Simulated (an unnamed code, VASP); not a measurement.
**Cross-check of Sr2CuO3 between VASP and the unnamed code**

Wanted: the spread between two codes on one cell, functional and k mesh. The cell comes out of the VASP series on this material, whose earlier steps may have relaxed, scaled or displaced it; both programs get it as it stands.

Main program and level: unnamed code; plane waves, with VASP 6.6.1 beside it; single point at LDA.

## Step 1: Set-up

It takes space group Immm (No. 71, orthorhombic). The conventional cell has a = 3.453 Å, b = 3.867 Å, c = 12.380 Å, α = 90.00°, β = 90.00°, γ = 90.00°. Nearest to Sr lie 7 O at 2.46 to 2.59 Å. Nearest to Cu lie 4 O at 1.91 to 1.93 Å. O has 2 Cu at 1.93 Å and 4 Sr at 2.51 Å nearest. Nearest to O lie 1 Cu at 1.91 Å and 5 Sr at 2.46 to 2.59 Å. Farther neighbours and most contacts between anions are not listed.

## Step 2: unnamed code: single point, LDA

The unnamed code runs on its default PAW (the set named soft_2) files.

A single point gives forces, pressure and levels at one fixed geometry, so differences don't come from the geometry; what else differs is listed under the comparison.

The input, input.yaml:

```yaml
crystal:
  lattice:
    - [-1.7263207817, 1.9337112676, 6.1898238775]
    - [1.7263207817, -1.9337112676, 6.1898238775]
    - [1.7263207817, 1.9337112676, -6.1898238775]
  atoms:
    - { symbol: Sr, position: [0.1470103718, 0.6470103718, 0.5] }
    - { symbol: Sr, position: [0.8529896282, 0.3529896282, 0.5] }
    - { symbol: Cu, position: [0.5, 0.0, 0.5] }
    - { symbol: O, position: [0.0, 0.0, 0.0] }
    - { symbol: O, position: [0.3455473998, 0.8455473998, 0.5] }
    - { symbol: O, position: [0.6544526002, 0.1544526002, 0.5] }
hamiltonian:
  xc: lda
  pseudopotentials: { kind: paw }
kpoints:
  mp_grid: { grid: [15, 15, 15] }
scf:
  occupations: { method: tetrahedron }
output:
  forces: true
  stress: true
```

Command:

```
> dft run input.yaml --threads 4 --pin off --max-ram 9216MiB --backend cpu --events-out ev --progress --plain --runs-dir out
```

Numbers of over 12 decimals in the logs are rounded to 6 here.

Output:

```text
Warning: output.forces, output.stress, relax.cell or npt_langevin: where a Kohn–Sham band that disperses or a degenerate level is filled in part under the method tetrahedron, the forces or the stress that this run publishes need not agree with its energy (scf.occupations.method in the input reference, under Limitations); prefer a smearing scheme for the forces or the stress
basis.fft_grid_basis auto: the FFT boxes are laid along the combinations [[1, 0, 1], [0, 1, 1], [0, 0, 1]] of the cell's own vectors, 3.867, 3.453 and 6.711 Å long. The dense box has 27×24×45 points. Along the cell's own vectors, as sized, it would have 45×45×45, 3.12 times as many. Of the 8 symmetry operations that the crystal satisfies within crystal.symmetry.tolerance (time reversal apart; of a slab, those that ke [...]
Engine: dft, aarch64-unknown-linux-gnu
Pseudopotentials: kind: paw
Pseudopotential: Sr, paw, valence charge 10, recommended cutoff 420 eV (normal), Sr.paw
Pseudopotential: Cu, paw, valence charge 19, recommended cutoff 420 eV (normal), Cu.paw
Pseudopotential: O, paw, valence charge 6, recommended cutoff 420 eV (normal), O.paw
Functional definition: SPW92
  exchange = slater_x
  correlation = pw_c
Crystal: 6 atoms, lattice volume = 82.652 Å³
Basis set: ecut = 420 eV, 1611 PW (Γ), FFT grids on a1+a3, a2+a3, a3
Bands: 35, of which v1, the nominal top of the filled ones, is band 29 counted from 1 (28 counted from 0)
Symmetry: 8 space group operations
Space group: Immm (ITA 71), of the structure as read, at distance tolerance 4.4e-5 Å
k-points: 512 of 3375
Non-local potential: Sr, projectors of the file, l = 0: 3, l = 1: 2, l = 2: 2
Non-local potential: Cu, projectors of the file, l = 0: 3, l = 1: 2, l = 2: 3, l = 3: 1
Non-local potential: O, projectors of the file, l = 0: 2, l = 1: 2, l = 2: 1
PAW form: soft (Blöchl's): semilocal exchange-correlation on the pseudo side does not see the compensation charge
PAW frozen core: Sr, regenerated for the run's functional, and the local potential with it (the file was generated under x = pbe(κ = 0.804, μ = 0.219515), c = pbe(β = 0.066725))
PAW frozen core: Cu, regenerated for the run's functional, and the local potential with it (the file was generated under x = pbe(κ = 0.804, μ = 0.219515), c = pbe(β = 0.066725))
PAW frozen core: O, regenerated for the run's functional, and the local potential with it (the file was generated under x = pbe(κ = 0.804, μ = 0.219515), c = pbe(β = 0.066725))
PAW one-centre angular grid: Sr, 110 points (default); XC on 64 Gauss nodes
PAW one-centre angular grid: Cu, 590 points (default); XC on 64 Gauss nodes
PAW one-centre angular grid: O, 110 points (default); XC on 64 Gauss nodes
Initial density: superposition of atomic densities (neutral atoms: chi_scale 0, normalization atom), corrected by the library's trained network
Initial wavefunctions: pseudopotential atomic-orbital guess
Functional: x = slater, c = lda
SCF iter   1: F=—  HF=-15115.952466 eV  |F-HF|=—  |Δ(HF+E_count)|=         —  Δρ=1.73e-2  dr2=2.08e-1  ethr=1.77e-3  ⟨swp⟩=8.7  Hψ=92473  notcnv=0
preconditioner: auto → Kerker (q_TF=auto, 2.564 Å⁻¹)  [metal: no gap  n_scr=24 (ndim 8)  ℏωp=27.4 eV  f_vac=0.010]
SCF iter   2: F=—  HF=-15115.902719 eV  |F-HF|=—  |Δ(HF+E_count)|=   4.97e-2  Δρ=4.59e-3  dr2=1.13e-2  ethr=3.65e-4  ⟨swp⟩=2.1  Hψ=31440  notcnv=0  defer=904
SCF iter   3: F=—  HF=-15115.901573 eV  |F-HF|=—  |Δ(HF+E_count)|=   1.15e-3  Δρ=4.92e-3  dr2=1.10e-2  ethr=1.98e-5  ⟨swp⟩=2.4  Hψ=34323  notcnv=0  defer=904
SCF iter   4: F=—  HF=-15115.899574 eV  |F-HF|=—  |Δ(HF+E_count)|=   2.00e-3  Δρ=1.70e-3  dr2=1.71e-3  ethr=1.92e-5  ⟨swp⟩=2.0  Hψ=26063  notcnv=0  defer=904
SCF iter   5: F=—  HF=-15115.899072 eV  |F-HF|=—  |Δ(HF+E_count)|=   5.02e-4  Δρ=4.91e-4  dr2=1.79e-4  ethr=3.01e-6  ⟨swp⟩=2.8  Hψ=26461  notcnv=0  defer=904
SCF iter   6: F=—  HF=-15115.899060 eV  |F-HF|=—  |Δ(HF+E_count)|=   1.24e-5  Δρ=2.78e-4  dr2=5.54e-5  ethr=3.15e-7  ⟨swp⟩=2.0  Hψ=25946  notcnv=0  defer=904
SCF iter   7: F=—  HF=-15115.899054 eV  |F-HF|=—  |Δ(HF+E_count)|=   5.95e-6  Δρ=5.31e-5  dr2=2.16e-6  ethr=9.73e-8  ⟨swp⟩=2.5  Hψ=26275  notcnv=0  defer=904
SCF iter   8: F=—  HF=-15115.899054 eV  |F-HF|=—  |Δ(HF+E_count)|=   7.47e-7  Δρ=4.45e-5  dr2=1.42e-6  ethr=3.80e-9  ⟨swp⟩=3.0  Hψ=27369  notcnv=0  defer=904
SCF iter   9: F=-15115.899054 eV  HF=-15115.899054 eV  |F-HF|=3.43e-8  |Δ(HF+E_count)|=   2.56e-7  Δρ=9.46e-6  dr2=8.13e-8  ethr=1.75e-10  ⟨swp⟩=7.0  Hψ=89476  notcnv=0
SCF 1 converged in 9 iterations: F = -15115.899054 eV  dr2 = 8.13e-8
  greatest PAW one-centre occupation: 1.000 electrons in one spin orbital (limit 2), on the Cu atom at site 2 (counted from 0), in its partial waves of l = 0
SCF converged after 9 iterations
Stability not checked: this state was not tested for a lower state beside it, because cold or Methfessel-Paxton smearing, or corrected tetrahedra, fill the levels in a way that the test cannot read (fill_not_monotonic; see scf.lower_state_search)
Free energy (F): -15115.899054 eV
Harris-Foulkes:  -15115.899054 eV  (|F-HF|=3.43e-8)
Internal energy: -15115.899054 eV  (E = F + TS)
E sigma→0 (E₀):  -15115.899054 eV
Fermi energy:    10.733531 eV
--- Per-component energies (eV) ---
  E_band       = -549.759046
  E_kinetic    = 1319.135375
  E_local      = -7965.554243  (includes V_loc(G=0)·N_el)
  E_nonlocal   = 954.062596
  E_hartree    = 3253.788255
  E_xc         = -654.309955
  E_vxc        = -724.803428  (∫ρ·V_xc dr)
  E_paw        = -7223.894214  (= ΣΔE_a)
  E_vpaw       = -640.165077  (= ΣTr[D̂ρ^β])
  E_aug_tail   = 0.007671  (compensation charges beyond the density's cutoff)
  E_ewald      = -4800.463236
  E_core_change = 1.328695  (= ΣΔE_core)
  E_smearing   = -0.000000  (= −TS)
  E_closure    = 0.000000  (closes the sum)
  Σ components = -15115.899054   (vs F -15115.899054, Δ=0.00e0)
--- Forces (eV/Å), atoms counted from 1 ---
  atom   1  Sr    -0.00000000     0.00000000    -0.01209520
  atom   2  Sr     0.00000000     0.00000000     0.01209520
  atom   3  Cu     0.00000000     0.00000000    -0.00000000
  atom   4  O      0.00000000     0.00000000     0.00000000
  atom   5  O     -0.00000000     0.00000000     0.03746076
  atom   6  O      0.00000000     0.00000000    -0.03746076
  max |Σ_I F_I| component: 1.15e-28 eV/Å
--- Stress (GPa, compression-positive) ---
       -0.769441      -0.000000       0.000000
       -0.000000      -0.894117      -0.000000
        0.000000      -0.000000      -1.288398
  P = ⅓ Tr σ = -0.9840 GPa (-9.840 kbar)
--- Band table (eV; the first three rows and the last of 512) ---
  k-point 0: bands = [... 25 lower, 8.8590, 9.0703, 9.1374, 9.2704, 12.3445, 13.6499, 14.4612, 16.2522, ... 2 higher]
  k-point 1: bands = [... 25 lower, 8.7067, 9.0154, 9.2042, 9.3988, 12.5001, 13.8160, 14.6773, 16.2502, ... 2 higher]
  k-point 2: bands = [... 25 lower, 8.6344, 8.8802, 9.0852, 9.8613, 12.8976, 14.2518, 15.1827, 16.2064, ... 2 higher]
  k-point 511: bands = [... 25 lower, 8.5719, 9.1617, 9.2607, 9.3486, 12.9274, 14.6658, 14.6864, 15.6704, ... 2 higher]
```

Wall time 24 s (4 threads of Arm Neoverse V1, shared host); peak memory 1.1 GiB; 93 s of CPU time.

The column dr2 measures how far the density is from self-consistency, as an energy; F and HF (Harris–Foulkes) agree once it is small.

The run ends at a pressure of -0.98 GPa, with forces up to 0.037 eV/Å.

## Step 3: VASP: single point, LDA

The same cell, functional (in two slightly different forms), mesh and smearing now go to VASP, with its own data sets and cutoff.

Lines of VASP's logs that name or quote its potential files are left out.

The input, INCAR:

```
SYSTEM = Sr2CuO3
PREC = Accurate
ENCUT = 520
EDIFF = 1E-06
NELM = 100
ISMEAR = -5
SIGMA = 0.05
LREAL = .FALSE.
ALGO = Normal
GGA = CA
NBANDS = 40
LASPH = .TRUE.
LORBIT = 11
LWAVE = .FALSE.
LCHARG = .FALSE.
KPAR = 4
NEDOS = 2001
```

The input, POSCAR:

```
Sr2CuO3
1.0
   -1.7263207817      1.9337112676      6.1898238775
    1.7263207817     -1.9337112676      6.1898238775
    1.7263207817      1.9337112676     -6.1898238775
Sr Cu O
2 1 3
Direct
    0.1470103718      0.6470103718      0.5000000000
    0.8529896282      0.3529896282      0.5000000000
    0.5000000000      0.0000000000      0.5000000000
    0.0000000000      0.0000000000      0.0000000000
    0.3455473998      0.8455473998      0.5000000000
    0.6544526002      0.1544526002      0.5000000000
```

The input, KPOINTS:

```
Automatic mesh
0
Gamma
15 15 15
0 0 0
```

Potentials, in the order of the species: Sr_sv, Cu and O (LDA family, release 64).

Command:

```
> mpirun -np 4 vasp_std
```

Output:

```text
[banner, memory and clock lines left out]
running    4 mpi-ranks, on    1 nodes
 distrk:  each k-point on    1 cores,    4 groups
 distr:  one band on    1 cores,    1 groups

 POSCAR found type information on POSCAR SrCuO
 POSCAR found :  3 types and       6 ions
 LDA part: xc-table for (Slater(with rela. corr.)+CA(PZ))
 , standard interpolation
 POSCAR, INCAR and KPOINTS ok, starting setup
 FFT: planning ... GRIDC
 FFT: planning ... GRID_SOFT
 FFT: planning ... GRID
 WAVECAR not read
 entering main loop
       N       E                     dE             d eps       ncg     rms          rms(c)
DAV:   1     0.428110141327E+03    0.42811E+03   -0.22187E+04 41800   0.139E+03
DAV:   2    -0.965363091455E+00   -0.42908E+03   -0.38487E+03 45304   0.370E+02
DAV:   3    -0.465557516316E+02   -0.45590E+02   -0.43457E+02 58016   0.114E+02
DAV:   4    -0.483798310495E+02   -0.18241E+01   -0.17997E+01 63608   0.200E+01
DAV:   5    -0.484371050008E+02   -0.57274E-01   -0.57230E-01 53840   0.297E+00    0.369E+01
DAV:   6    -0.476196202318E+02    0.81748E+00   -0.81089E+01 53552   0.128E+02    0.300E+01
DAV:   7    -0.391482230392E+02    0.84714E+01   -0.24542E+01 58592   0.830E+01    0.176E+01
DAV:   8    -0.396989109629E+02   -0.55069E+00   -0.60158E+00 60448   0.561E+01    0.709E+00
DAV:   9    -0.391213911013E+02    0.57752E+00   -0.44342E+00 54904   0.457E+01    0.315E+00
DAV:  10    -0.389892207153E+02    0.13217E+00   -0.50121E-01 57768   0.173E+01    0.489E-01
DAV:  11    -0.389939847155E+02   -0.47640E-02   -0.79237E-02 64552   0.205E+00    0.456E-01
DAV:  12    -0.389940083392E+02   -0.23624E-04   -0.23382E-03 52456   0.249E-01    0.375E-01
DAV:  13    -0.389942234403E+02   -0.21510E-03   -0.22127E-03 57120   0.103E+00    0.154E-01
DAV:  14    -0.389938245017E+02    0.39894E-03   -0.11778E-03 52576   0.111E+00    0.284E-02
DAV:  15    -0.389938282940E+02   -0.37923E-05   -0.11391E-04 63288   0.130E-01    0.131E-02
DAV:  16    -0.389938277809E+02    0.51311E-06   -0.10953E-05 55800   0.424E-02    0.416E-03
DAV:  17    -0.389938276301E+02    0.15085E-06   -0.80405E-07 30568   0.996E-03
   1 F= -.38993828E+02 E0= -.38993828E+02  d E =0.000000E+00
|                                                                             |
|           W    W    AA    RRRRR   N    N  II  N    N   GGGG   !!!           |
|           W    W   A  A   R    R  NN   N  II  NN   N  G    G  !!!           |
|           W    W  A    A  R    R  N N  N  II  N N  N  G       !!!           |
|           W WW W  AAAAAA  RRRRR   N  N N  II  N  N N  G  GGG   !            |
|           WW  WW  A    A  R   R   N   NN  II  N   NN  G    G                |
|           W    W  A    A  R    R  N    N  II  N    N   GGGG   !!!           |
|                                                                             |
|     Tetrahedron method does not include variations of the Fermi             |
|     occupations, so forces and stress will be inaccurate. We suggest        |
|     using a different smearing scheme ISMEAR = 1 or 2 for metals in         |
|     relaxations.                                                            |
|                                                                             |
```

Hardware: 4 MPI ranks of Intel Xeon 6975P-C (Granite Rapids), shared host.

Parts of OUTCAR (step 3):

```text
ion  position               nearest neighbor table
   1  0.147  0.647  0.500-   5 2.46   4 2.51   4 2.51   6 2.59   6 2.59   6 2.59   6 2.59   3 3.17
                             3 3.17   3 3.17   3 3.17   2 3.64   2 3.64   2 3.64   2 3.64   2 3.64
   2  0.853  0.353  0.500-   6 2.46   4 2.51   4 2.51   5 2.59   5 2.59   5 2.59   5 2.59   3 3.17
                             3 3.17   3 3.17   3 3.17   1 3.64   1 3.64   1 3.64   1 3.64   1 3.64
   3  0.500  0.000  0.500-   5 1.91   6 1.91   4 1.93   4 1.93   1 3.17   2 3.17   2 3.17   1 3.17
                             2 3.17   1 3.17   1 3.17   2 3.17
   4  0.000  0.000  0.000-   3 1.93   3 1.93   1 2.51   1 2.51   2 2.51   2 2.51
   5  0.346  0.846  0.500-   3 1.91   1 2.46   2 2.59   2 2.59   2 2.59   2 2.59
   6  0.654  0.154  0.500-   3 1.91   2 2.46   1 2.59   1 2.59   1 2.59   1 2.59

  LATTYP: Found a body centered orthorhombic cell.
 ALAT       =     3.4526415634
 B/A-ratio  =     1.1201343853
 C/A-ratio  =     3.5855583407

 Subroutine GETGRP returns: Found  8 space group operations
 (whereof  8 operations were pure point group operations)

The static configuration has the point symmetry D_2h.

 Found    512 irreducible k-points:

   k-points           NKPTS =    512   k-points in BZ     NKDIM =    512   number of bands    NBANDS=     40

   dimension x,y,z NGX =    50 NGY =   50 NGZ =   50
   dimension x,y,z NGXF=   100 NGYF=  100 NGZF=  100

   ENCUT  =  520.0 eV  38.22 Ry    6.18 a.u.  12.48 12.48 12.48*2*pi/ulx,y,z

   NELECT =      49.0000    total number of electrons

 k-points in reciprocal lattice and weights: Automatic mesh
   0.00000000  0.00000000  0.00000000       0.000
   0.06666667 -0.00000000  0.00000000       0.001
   0.13333333  0.00000000 -0.00000000       0.001
   0.20000000 -0.00000000  0.00000000       0.001
   0.26666667  0.00000000 -0.00000000       0.001
   0.33333333 -0.00000000  0.00000000       0.001
   0.40000000  0.00000000  0.00000000       0.001
   0.46666667 -0.00000000  0.00000000       0.001
  -0.00000000  0.06666667  0.00000000       0.001
[...]
0.46666667 -0.46666667  0.46666667       0.001
  -0.46666667 -0.46666667  0.46666667       0.001

 average (electrostatic) potential at core
       1 -35.0633       2 -35.0633       3 -68.4633       4 -71.9390       5 -71.4689
       6 -71.4689

 E-fermi :   4.0373

 k-point     1 :       0.0000    0.0000    0.0000
  band No.  band energies     occupation
    ...
     21       2.0082      2.00000
     22       2.2254      2.00000
     23       2.4050      2.00000
     24       2.4383      2.00000
     25       2.6033      2.00000
     26       5.6779      0.00000
     27       6.9756      0.00000
     28       7.7937      0.00000
     29       9.5607      0.00000
     30       9.5798      0.00000
    ...

 k-point     2 :       0.0667   -0.0000    0.0000
  band No.  band energies     occupation
    ...
     21       1.9838      2.00000
     22       2.0329      2.00000
     23       2.3816      2.00000
     24       2.5880      2.00000
     25       2.7021      2.00000
     26       5.7580      0.00000
     27       7.0371      0.00000
     28       7.8995      0.00000
     29       9.5301      0.00000
     30       9.6480      0.00000
    ...

 k-point     3 :       0.1333    0.0000   -0.0000
  band No.  band energies     occupation
    ...
     21       1.9018      2.00000
     22       1.9382      2.00000
     23       2.3181      2.00000
     24       2.5465      2.00000
     25       3.1427      2.00000
     26       5.9886      0.00000
     27       7.2288      0.00000
     28       8.1798      0.00000
     29       9.4671      0.00000
     30       9.8520      0.00000
    ...

  Total       -0.0111711     -0.0108490     -0.0082012      0.0000000      0.0000000      0.0000000
  in kB       -0.2165494     -0.2103053     -0.1589782      0.0000000      0.0000000      0.0000000
  external PRESSURE =      -0.1952776 kB  Pullay stress =       0.0000000 kB

  energy-cutoff  :      520.00
  volume of cell :       82.65
      direct lattice vectors                 reciprocal lattice vectors
    -1.726320782  1.933711268  6.189823878     0.000000000  0.258570144  0.080777743
     1.726320782 -1.933711268  6.189823878     0.289633309  0.000000000  0.080777743
     1.726320782  1.933711268 -6.189823878     0.289633309  0.258570144  0.000000000

 POSITION                                       TOTAL-FORCE (eV/Angst)
 -----------------------------------------------------------------------------------
      1.72632      0.00000      1.81994        -0.000000     -0.000000      0.005379
      0.00000      1.93371      4.36989         0.000000     -0.000000     -0.005379
      0.00000      1.93371      0.00000         0.000000      0.000000     -0.000000
      0.00000      0.00000      0.00000         0.000000      0.000000      0.000000
      1.72632      0.00000      4.27776         0.000000     -0.000000      0.001210
     -0.00000      1.93371      1.91207        -0.000000      0.000000     -0.001210
 -----------------------------------------------------------------------------------
    total drift:                                0.000000      0.000000      0.000000

  FREE ENERGIE OF THE ION-ELECTRON SYSTEM (eV)
  ---------------------------------------------------
  free  energy   TOTEN  =       -38.9938276301 eV

  energy  without entropy=      -38.9938276301  energy(sigma->0) =      -38.99382763

 total charge
# of ion       s       p       d       tot
------------------------------------------
    1        2.014   5.813   0.287   8.114
    2        2.014   5.813   0.287   8.114
    3        0.440   0.469   9.130  10.039
    4        1.554   3.429   0.000   4.983
    5        1.544   3.413   0.000   4.957
    6        1.544   3.413   0.000   4.957
--------------------------------------------------
tot          9.111  22.350   9.703  41.163

[... 3 further parts left out ...]
```

This run has no spin polarisation, although Cu can carry a moment. Its electron count is odd, so without a moment it is a metal by construction. Oxides and halides of Cu are often magnetic insulators, and a metal at this level, without U or exact exchange, may be an artefact. With tetrahedra the forces and stress of a metal are not exact derivatives of the energy.

## Step 4: Differences

Known differences besides the PAW data sets themselves: the two LDA forms differ slightly; the data sets hold 57 valence electrons in the unnamed code (default PAW (the set named soft_2) files) and 49 in VASP; the cutoff is 420 eV in the unnamed code and 520 eV in VASP; the unnamed code makes its cores anew for this functional, VASP keeps those of its LDA data sets. Total energies have different zeros and are not compared.

Both answers:

| quantity | unnamed code | VASP | difference |
| --- | --- | --- | --- |
| pressure (GPa) | -0.98 | -0.02 | -0.96 |

At this near-relaxed geometry the largest component of a force difference is 36 meV/Å. The unnamed code's pressure holds a Pulay correction of 0.64 GPa; VASP's holds none.

## Step 5: Further runs

The difference is large enough to ask for its cause, so further runs change the set-up of one program at a time, as the table lists.

| run | r.m.s. force difference (meV/Å) |
| --- | --- |
| as above | 13 |
| cores kept as stored, as VASP does, whose cores stay as stored | 12 |

The further unnamed-code run took 30 s on 4 threads of Arm Neoverse V1, shared host.

## Step 6: Results

| Quantity | Value |
| --- | --- |
| r.m.s. force difference (single point, LDA) | 13 meV/Å |
| difference in pressure (single point, LDA) | -0.96 GPa |

What this shows: The r.m.s. force difference is 13 meV/Å (single point, LDA), beyond the 12 meV/Å picked in this series as the mark of a large difference. For single point, LDA: no further run halves the r.m.s. force difference; only the unnamed code's side was varied. 3 further runs on this material are not shown. Differences of this kind measure data sets and numerical settings, not the functional's error against experiment.

[Lines on the potential files, build, host, timing and source positions are cut from VASP's logs without a mark.]

[Logs are printed without paths, hosts, clocks, repeated set-up lines and the standing remarks that a program may print on its own settings, such as how far it seeks lower states.]

[Hosts, paths, dates, database ids (printed as entryN), source tags and the programs' standing remarks are cut or masked in the printed files.]
